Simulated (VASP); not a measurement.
# GaAs: quasiparticle gap under strain, part 3 of 4

How does the quasiparticle gap of GaAs follow strain, and does the starting functional get the slope right? The cell is of the zinc-blende type, one of the forms listed for this formula. The start is a cell from a database of measured crystal structures.

VASP 6.6.1, plane waves and PAW; the level of theory is named at each step.

So far, quasiparticle gap on the mesh (eV): step 4 (G0W0) 1.63. Also gap on the k-mesh (eV): step 3 (empty bands) 0.987; step 5 (ground state of a strained cell, scale 0.94) 1.49.

### Step 7. G0W0, scale 0.94

This step: G0W0 on r2SCAN; plane waves and PAW (As_GW, Ga_d_GW) (VASP 6.6.1).

G0W0 on the strained cell, with unchanged settings.

INCAR

```
SYSTEM = GaAs
PREC = Accurate
ENCUT = 430
ISMEAR = 0
SIGMA = 0.01
LREAL = .FALSE.
METAGGA = R2SCAN
LASPH = .TRUE.
NBANDS = 192
ALGO = EVGW0
NELMGW = 1
ENCUTGW = 150
NOMEGA = 48
PRECFOCK = Fast
NBANDSGW = 24
LWAVE = .FALSE.
LCHARG = .FALSE.
```

POSCAR

```
GaAs
1.0
    0.0000000000      2.7691429914      2.7691429914
    2.7691429914      0.0000000000      2.7691429914
    2.7691429914      2.7691429914      0.0000000000
As Ga
1 1
Direct
    0.7500000000      0.7500000000      0.7500000000
    0.0000000000      0.0000000000      0.0000000000
```

KPOINTS

```
Automatic mesh
0
Gamma
6 6 6
0 0 0
```

The projector-augmented-wave data sets are As_GW and Ga_d_GW (PBE family, release 64).

Started as:

```bash
$ mpirun -np 8 vasp_std
```

What it wrote:

```text
[banner, memory and clock lines left out]
running    8 mpi-ranks, on    1 nodes
[...]
[... a notice as in an earlier step ...]

 [... a notice as in an earlier step ...]

 [... a notice as in an earlier step ...]

 LDA part: xc-table for (None), standard interpolation
 found WAVECAR, reading the header
 POSCAR, INCAR and KPOINTS ok, starting setup
[...]
reading WAVECAR
 the WAVECAR file was read successfully
 initial charge from wavefunction
 available memory per node:     91.16 GB, setting MAXMEM to     93350

 The Fermi energy was updated, please check that it is located mid-gap
 values below the HOMO (VB) or above the LUMO (CB) will cause erroneous energies
 E-fermi :   4.9512

 calculate exact exchange contribution
 the WAVEDER file was read successfully
energies w=
    0.000    0.000    0.602    0.000    1.202    0.000    1.798    0.000
    2.386    0.000    2.966    0.000    3.536    0.000    4.096    0.000
    4.646    0.000    5.185    0.000    5.715    0.000    6.236    0.000
[...]
total number of BLAS operations       4682.23 Gflops
NQ=  12   -0.3333    0.3333    0.0000,
|.........|.........|.........|.........|.........|.........|.........|.........
 performed      21140000 updates of chi_q(r,r)
 total number of BLAS operations       5231.14 Gflops
NQ=  13    0.5000    0.5000    0.0000,
|.........|.........|.........|.........|.........|.........|.........|.........
 performed      22275000 updates of chi_q(r,r)
 total number of BLAS operations       5559.06 Gflops
NQ=  14    0.5000    0.3333    0.1667,
|.........|.........|.........|.........|.........|.........|.........|.........
 performed      24829000 updates of chi_q(r,r)
 total number of BLAS operations       6206.60 Gflops
NQ=  15   -0.3333    0.3333    0.1667,
|.........|.........|.........|.........|.........|.........|.........|.........
 performed      27236000 updates of chi_q(r,r)
 total number of BLAS operations       6830.56 Gflops
NQ=  16   -0.3333    0.5000    0.1667,
|.........|.........|.........|.........|.........|.........|.........|.........
 performed      29228000 updates of chi_q(r,r)
 total number of BLAS operations       7358.57 Gflops
 resolving degeneracies of screened two electron integrals

 calculate QP shifts <psi_nk| G(iteration)W_0 |psi_nk>: iteration 1
 entering main loop
```

It took 5.4 min on 8 MPI ranks of AMD EPYC 7R43, shared host; peak memory 2.3 GiB; 43 min of CPU time.

Parts of OUTCAR (step 7):

```text
 QP shifts <psi_nk| G(iteration)W_0 |psi_nk>: iteration 1
 for sc-GW calculations column KS-energies equals QP-energies in previous step
 and V_xc(KS)=  KS-energies - (<T + V_ion + V_H > + <T+V_H+V_ion>^1  + <V_x>^1)
 k-point   1 :       0.0000    0.0000    0.0000
  band No.  KS-energies  QP-energies   sigma(KS)   V_xc(KS)     V^pw_x(r,r')   Z            occupation Imag(sigma)
    ...
      6      -9.4822      -9.5068     -12.0440     -12.0066     -18.3352       0.6587       2.0000       0.9712
      7       4.2047       3.8745     -12.7983     -12.3771     -13.7610       0.7842       2.0000       0.0447
      8       4.2047       3.8745     -12.7983     -12.3771     -13.7610       0.7842       2.0000       0.0447
      9       4.2047       3.8745     -12.7983     -12.3771     -13.7610       0.7842       2.0000       0.0447
     10       5.6977       6.0670     -10.8097     -11.2784      -7.0425       0.7881       0.0000      -0.0620
     11       8.2517       8.3442     -10.0028     -10.1218      -5.7996       0.7777       0.0000      -0.0718
     12       8.2517       8.3442     -10.0028     -10.1218      -5.7996       0.7777       0.0000      -0.0718
     13       8.2517       8.3442     -10.0028     -10.1218      -5.7996       0.7777       0.0000      -0.0718
    ...

[... 2 parts as in an earlier step ...]

[... 1 further part left out ...]
[key lines of the parts left out:]
E-fermi :   4.9512
```

The gap is now 1.882 eV, +256 meV against the unstrained cell. Spin-orbit coupling is left out.

### Step 8. Ground state of a strained cell, scale 0.97

This step: r2SCAN; plane waves and PAW (As_GW, Ga_d_GW) (VASP 6.6.1).

The volume is scaled by 0.97, at the same cutoff, mesh and band count, and the chain is run again.

INCAR

```
SYSTEM = GaAs
PREC = Accurate
ENCUT = 430
EDIFF = 1E-08
NELM = 100
ISMEAR = 0
SIGMA = 0.01
LREAL = .FALSE.
ALGO = Normal
METAGGA = R2SCAN
LASPH = .TRUE.
NBANDS = 15
LORBIT = 11
LWAVE = .TRUE.
LCHARG = .FALSE.
KPAR = 8
```

POSCAR

```
GaAs
1.0
    0.0000000000      2.7982940072      2.7982940072
    2.7982940072      0.0000000000      2.7982940072
    2.7982940072      2.7982940072      0.0000000000
As Ga
1 1
Direct
    0.7500000000      0.7500000000      0.7500000000
    0.0000000000      0.0000000000      0.0000000000
```

KPOINTS is that of step 7.

Started as:

```bash
$ mpirun -np 8 vasp_std
```

What it wrote:

```text
[... set-up lines as in an earlier step ...]
 entering main loop
       N       E                     dE             d eps       ncg     rms          rms(c)
DAV:   1     0.915343532297E+02    0.91534E+02   -0.95770E+03   520   0.130E+03
DAV:   2    -0.228865445398E+02   -0.11442E+03   -0.11067E+03   522   0.310E+02
DAV:   3    -0.292424565576E+02   -0.63559E+01   -0.63186E+01   634   0.705E+01
DAV:   4    -0.294574881963E+02   -0.21503E+00   -0.21495E+00   638   0.144E+01
[...]
DAV:  15    -0.270487116505E+02    0.10873E-06   -0.24454E-08   536   0.399E-03    0.641E-05
DAV:  16    -0.270487116259E+02    0.24522E-07   -0.15288E-09   366   0.732E-04    0.230E-05
DAV:  17    -0.270487116170E+02    0.89308E-08   -0.64370E-10   338   0.590E-04
   1 F= -.27048712E+02 E0= -.27048712E+02  d E =-.165620E-14
 writing wavefunctions
```

It took 19 s on 8 MPI ranks; peak memory 1.1 GiB.

OUTCAR, selected parts (step 8):

```text
  Total        0.7621092      0.7621092      0.7621092      0.0000000      0.0000000      0.0000000
  in kB       27.8623497     27.8623497     27.8623497      0.0000000      0.0000000      0.0000000
  external PRESSURE =      27.8623497 kB  Pullay stress =       0.0000000 kB

 POSITION                                       TOTAL-FORCE (eV/Angst)
 -----------------------------------------------------------------------------------
      4.19744      4.19744      4.19744         0.000000      0.000000      0.000000
      0.00000      0.00000      0.00000        -0.000000     -0.000000     -0.000000
 -----------------------------------------------------------------------------------
    total drift:                               -0.000299     -0.000299     -0.000294

  FREE ENERGIE OF THE ION-ELECTRON SYSTEM (eV)
  ---------------------------------------------------
  free  energy   TOTEN  =       -27.0487116170 eV

  energy  without entropy=      -27.0487116170  energy(sigma->0) =      -27.04871162

[... 1 part as in an earlier step ...]

[... 2 further parts left out ...]
[key lines of the parts left out:]
E-fermi :   3.9441
```

The run ends at a pressure of 2.79 GPa.

### Step 9. Empty bands, scale 0.97

The empty bands are made again, for the run that follows.

INCAR

```
SYSTEM = GaAs
PREC = Accurate
ENCUT = 430
ISMEAR = 0
SIGMA = 0.01
LREAL = .FALSE.
METAGGA = R2SCAN
LASPH = .TRUE.
NBANDS = 192
ALGO = Exact
NELM = 1
LWAVE = .TRUE.
LCHARG = .FALSE.
LOPTICS = .TRUE.
NEDOS = 1000
CSHIFT = 0.1
```

POSCAR is that of step 8.

KPOINTS is that of step 8.

Started as:

```bash
$ mpirun -np 8 vasp_std
```

What it wrote:

```text
[... set-up lines as in an earlier step ...]
 entering main loop
       N       E                     dE             d eps       ncg     rms          rms(c)
DIA:   1    -0.270487116221E+02   -0.27049E+02    0.00000E+00     0   0.000E+00
   1 F= -.27048712E+02 E0= -.27048712E+02  d E =-.914298E-86
 writing wavefunctions
 optical routines
 imaginary and real dielectric function
 direction            1
 direction            2
 direction            3
```

It took 26 s on 8 MPI ranks; peak memory 1 GiB; 3.3 min of CPU time.

Parts of OUTCAR (step 9):

```text
  Total        0.7614078      0.7614078      0.7614078      0.0000000      0.0000000      0.0000000
  in kB       27.8367077     27.8367077     27.8367077      0.0000000      0.0000000      0.0000000
  external PRESSURE =      27.8367077 kB  Pullay stress =       0.0000000 kB

  FREE ENERGIE OF THE ION-ELECTRON SYSTEM (eV)
  ---------------------------------------------------
  free  energy   TOTEN  =       -27.0487116221 eV

  energy  without entropy=      -27.0487116221  energy(sigma->0) =      -27.04871162

[... 3 parts as in an earlier step ...]

[... 1 further part left out ...]
[key lines of the parts left out:]
E-fermi :   4.0318
```

### Step 10. G0W0, scale 0.97

This step: G0W0 on r2SCAN; plane waves and PAW (As_GW, Ga_d_GW) (VASP 6.6.1).

INCAR

```
SYSTEM = GaAs
PREC = Accurate
ENCUT = 430
ISMEAR = 0
SIGMA = 0.01
LREAL = .FALSE.
METAGGA = R2SCAN
LASPH = .TRUE.
NBANDS = 192
ALGO = EVGW0
NELMGW = 1
ENCUTGW = 150
NOMEGA = 48
PRECFOCK = Fast
NBANDSGW = 24
LWAVE = .FALSE.
LCHARG = .FALSE.
```

POSCAR is that of step 9.

KPOINTS is that of step 9.

Started as:

```bash
$ mpirun -np 8 vasp_std
```

What it wrote:

```text
[banner, memory and clock lines left out]
running    8 mpi-ranks, on    1 nodes
[...]
[... a notice as in an earlier step ...]

 [... a notice as in an earlier step ...]

 [... a notice as in an earlier step ...]

 LDA part: xc-table for (None), standard interpolation
 found WAVECAR, reading the header
 POSCAR, INCAR and KPOINTS ok, starting setup
[...]
reading WAVECAR
 the WAVECAR file was read successfully
 initial charge from wavefunction
 available memory per node:     88.24 GB, setting MAXMEM to     90356

 The Fermi energy was updated, please check that it is located mid-gap
 values below the HOMO (VB) or above the LUMO (CB) will cause erroneous energies
 E-fermi :   4.5115

 calculate exact exchange contribution
 the WAVEDER file was read successfully
energies w=
    0.000    0.000    0.546    0.000    1.089    0.000    1.628    0.000
    2.160    0.000    2.685    0.000    3.202    0.000    3.709    0.000
    4.206    0.000    4.694    0.000    5.174    0.000    5.646    0.000
[...]
total number of BLAS operations       4975.50 Gflops
NQ=  12   -0.3333    0.3333    0.0000,
|.........|.........|.........|.........|.........|.........|.........|.........
 performed      21140000 updates of chi_q(r,r)
 total number of BLAS operations       5524.42 Gflops
NQ=  13    0.5000    0.5000    0.0000,
|.........|.........|.........|.........|.........|.........|.........|.........
 performed      22275000 updates of chi_q(r,r)
 total number of BLAS operations       5852.33 Gflops
NQ=  14    0.5000    0.3333    0.1667,
|.........|.........|.........|.........|.........|.........|.........|.........
 performed      24829000 updates of chi_q(r,r)
 total number of BLAS operations       6582.38 Gflops
NQ=  15   -0.3333    0.3333    0.1667,
|.........|.........|.........|.........|.........|.........|.........|.........
 performed      27236000 updates of chi_q(r,r)
 total number of BLAS operations       7248.63 Gflops
NQ=  16   -0.3333    0.5000    0.1667,
|.........|.........|.........|.........|.........|.........|.........|.........
 performed      29228000 updates of chi_q(r,r)
 total number of BLAS operations       7812.03 Gflops
 resolving degeneracies of screened two electron integrals

 calculate QP shifts <psi_nk| G(iteration)W_0 |psi_nk>: iteration 1
 entering main loop
```

Run time: 7.8 min. Hardware: 8 MPI ranks; peak memory 2.4 GiB.

OUTCAR, selected parts (step 10):

```text
 QP shifts <psi_nk| G(iteration)W_0 |psi_nk>: iteration 1
 for sc-GW calculations column KS-energies equals QP-energies in previous step
 and V_xc(KS)=  KS-energies - (<T + V_ion + V_H > + <T+V_H+V_ion>^1  + <V_x>^1)
 k-point   1 :       0.0000    0.0000    0.0000
  band No.  KS-energies  QP-energies   sigma(KS)   V_xc(KS)     V^pw_x(r,r')   Z            occupation Imag(sigma)
    ...
      6      -9.5438      -9.5403     -11.9480     -11.9533     -18.2227       0.6511       2.0000       0.9438
      7       3.8945       3.5797     -12.6756     -12.2719     -13.6326       0.7797       2.0000       0.0410
      8       3.8945       3.5797     -12.6756     -12.2719     -13.6326       0.7797       2.0000       0.0410
      9       3.8945       3.5797     -12.6756     -12.2719     -13.6326       0.7797       2.0000       0.0410
     10       5.1284       5.4841     -10.8110     -11.2637      -7.1548       0.7857       0.0000      -0.0669
     11       7.9386       8.0213      -9.9195     -10.0262      -5.7127       0.7747       0.0000      -0.0777
     12       7.9386       8.0213      -9.9195     -10.0262      -5.7127       0.7747       0.0000      -0.0777
     13       7.9386       8.0213      -9.9195     -10.0262      -5.7127       0.7747       0.0000      -0.0777
    ...

[... 2 parts as in an earlier step ...]

[... 1 further part left out ...]
[key lines of the parts left out:]
E-fermi :   4.5115
```

The gap is now 1.904 eV, +278 meV against the unstrained cell. Spin-orbit coupling is left out.

### Step 11. Ground state of a strained cell, scale 1.03

This step: r2SCAN; plane waves and PAW (As_GW, Ga_d_GW) (VASP 6.6.1).

The volume is scaled by 1.03, at the same cutoff, mesh and band count, and the chain is run again.

INCAR

```
SYSTEM = GaAs
PREC = Accurate
ENCUT = 430
EDIFF = 1E-08
NELM = 100
ISMEAR = 0
SIGMA = 0.01
LREAL = .FALSE.
ALGO = Normal
METAGGA = R2SCAN
LASPH = .TRUE.
NBANDS = 15
LORBIT = 11
LWAVE = .TRUE.
LCHARG = .FALSE.
KPAR = 8
```

POSCAR

```
GaAs
1.0
    0.0000000000      2.8548404342      2.8548404342
    2.8548404342      0.0000000000      2.8548404342
    2.8548404342      2.8548404342      0.0000000000
As Ga
1 1
Direct
    0.7500000000      0.7500000000      0.7500000000
    0.0000000000      0.0000000000      0.0000000000
```

KPOINTS is that of step 10.

Started as:

```bash
$ mpirun -np 8 vasp_std
```

What it wrote:

```text
[... set-up lines as in an earlier step ...]
 entering main loop
       N       E                     dE             d eps       ncg     rms          rms(c)
DAV:   1     0.944916180311E+02    0.94492E+02   -0.97736E+03   535   0.134E+03
DAV:   2    -0.226833640066E+02   -0.11717E+03   -0.11372E+03   515   0.307E+02
DAV:   3    -0.292588932909E+02   -0.65755E+01   -0.65356E+01   655   0.719E+01
DAV:   4    -0.294815102521E+02   -0.22262E+00   -0.22257E+00   664   0.147E+01
[...]
DAV:  16    -0.270614352713E+02    0.28586E-07   -0.33292E-09   394   0.130E-03    0.365E-05
DAV:  17    -0.270614352557E+02    0.15523E-07   -0.11531E-09   338   0.760E-04    0.195E-05
DAV:  18    -0.270614352565E+02   -0.73851E-09   -0.22240E-10   380   0.224E-04
   1 F= -.27061435E+02 E0= -.27061435E+02  d E =-.745079E-12
 writing wavefunctions
```

The job ended after 28 s (8 MPI ranks; peak memory 1.1 GiB; 3.6 min of CPU time).

OUTCAR, selected parts (step 11):

```text
  Total       -0.5231196     -0.5231196     -0.5231196      0.0000000      0.0000000      0.0000000
  in kB      -18.0109263    -18.0109263    -18.0109263      0.0000000      0.0000000      0.0000000
  external PRESSURE =     -18.0109263 kB  Pullay stress =       0.0000000 kB

 POSITION                                       TOTAL-FORCE (eV/Angst)
 -----------------------------------------------------------------------------------
      4.28226      4.28226      4.28226         0.000000      0.000000      0.000000
      0.00000      0.00000      0.00000        -0.000000     -0.000000     -0.000000
 -----------------------------------------------------------------------------------
    total drift:                               -0.000337     -0.000337     -0.000329

  FREE ENERGIE OF THE ION-ELECTRON SYSTEM (eV)
  ---------------------------------------------------
  free  energy   TOTEN  =       -27.0614352565 eV

  energy  without entropy=      -27.0614352565  energy(sigma->0) =      -27.06143526

[... 1 part as in an earlier step ...]

[... 2 further parts left out ...]
[key lines of the parts left out:]
E-fermi :   3.3756
```

The run ends at a pressure of -1.80 GPa.

### Step 12. Empty bands, scale 1.03

The empty bands are made again, for the run that follows.

INCAR

```
SYSTEM = GaAs
PREC = Accurate
ENCUT = 430
ISMEAR = 0
SIGMA = 0.01
LREAL = .FALSE.
METAGGA = R2SCAN
LASPH = .TRUE.
NBANDS = 192
ALGO = Exact
NELM = 1
LWAVE = .TRUE.
LCHARG = .FALSE.
LOPTICS = .TRUE.
NEDOS = 1000
CSHIFT = 0.1
```

POSCAR is that of step 11.

KPOINTS is that of step 11.

Started as:

```bash
$ mpirun -np 8 vasp_std
```

What it wrote:

```text
[... set-up lines as in an earlier step ...]
 entering main loop
       N       E                     dE             d eps       ncg     rms          rms(c)
DIA:   1    -0.270614352538E+02   -0.27061E+02    0.00000E+00     0   0.000E+00
   1 F= -.27061435E+02 E0= -.27061435E+02  d E =-.630059E-36
 writing wavefunctions
 optical routines
 imaginary and real dielectric function
 direction            1
 direction            2
 direction            3
```

Elapsed: 31 s, on 8 MPI ranks; peak memory 1.1 GiB.

Parts of OUTCAR (step 12):

```text
  Total       -0.5222620     -0.5222620     -0.5222620      0.0000000      0.0000000      0.0000000
  in kB      -17.9813992    -17.9813992    -17.9813992      0.0000000      0.0000000      0.0000000
  external PRESSURE =     -17.9813992 kB  Pullay stress =       0.0000000 kB

  FREE ENERGIE OF THE ION-ELECTRON SYSTEM (eV)
  ---------------------------------------------------
  free  energy   TOTEN  =       -27.0614352538 eV

  energy  without entropy=      -27.0614352538  energy(sigma->0) =      -27.06143525

[... 3 parts as in an earlier step ...]

[... 1 further part left out ...]
[key lines of the parts left out:]
E-fermi :   3.4185
```

(Continued in part 4 of 4.)

[Lines on the potential files, build, host, timing and source positions are cut from VASP's logs without a mark.]

[Logs are printed without paths, hosts, clocks, repeated set-up lines and the standing remarks that a program may print on its own settings, such as how far it seeks lower states.]

[Hosts, paths, dates, database ids (printed as entryN), source tags and the programs' standing remarks are cut or masked in the printed files.]

[Pressures printed for these runs are not shown converged in the cutoff: they can be off by several GPa and have the wrong sign.]

[In band tables of VASP the shares of atoms and orbitals are scaled to a sum of 1 inside the atoms' spheres.]
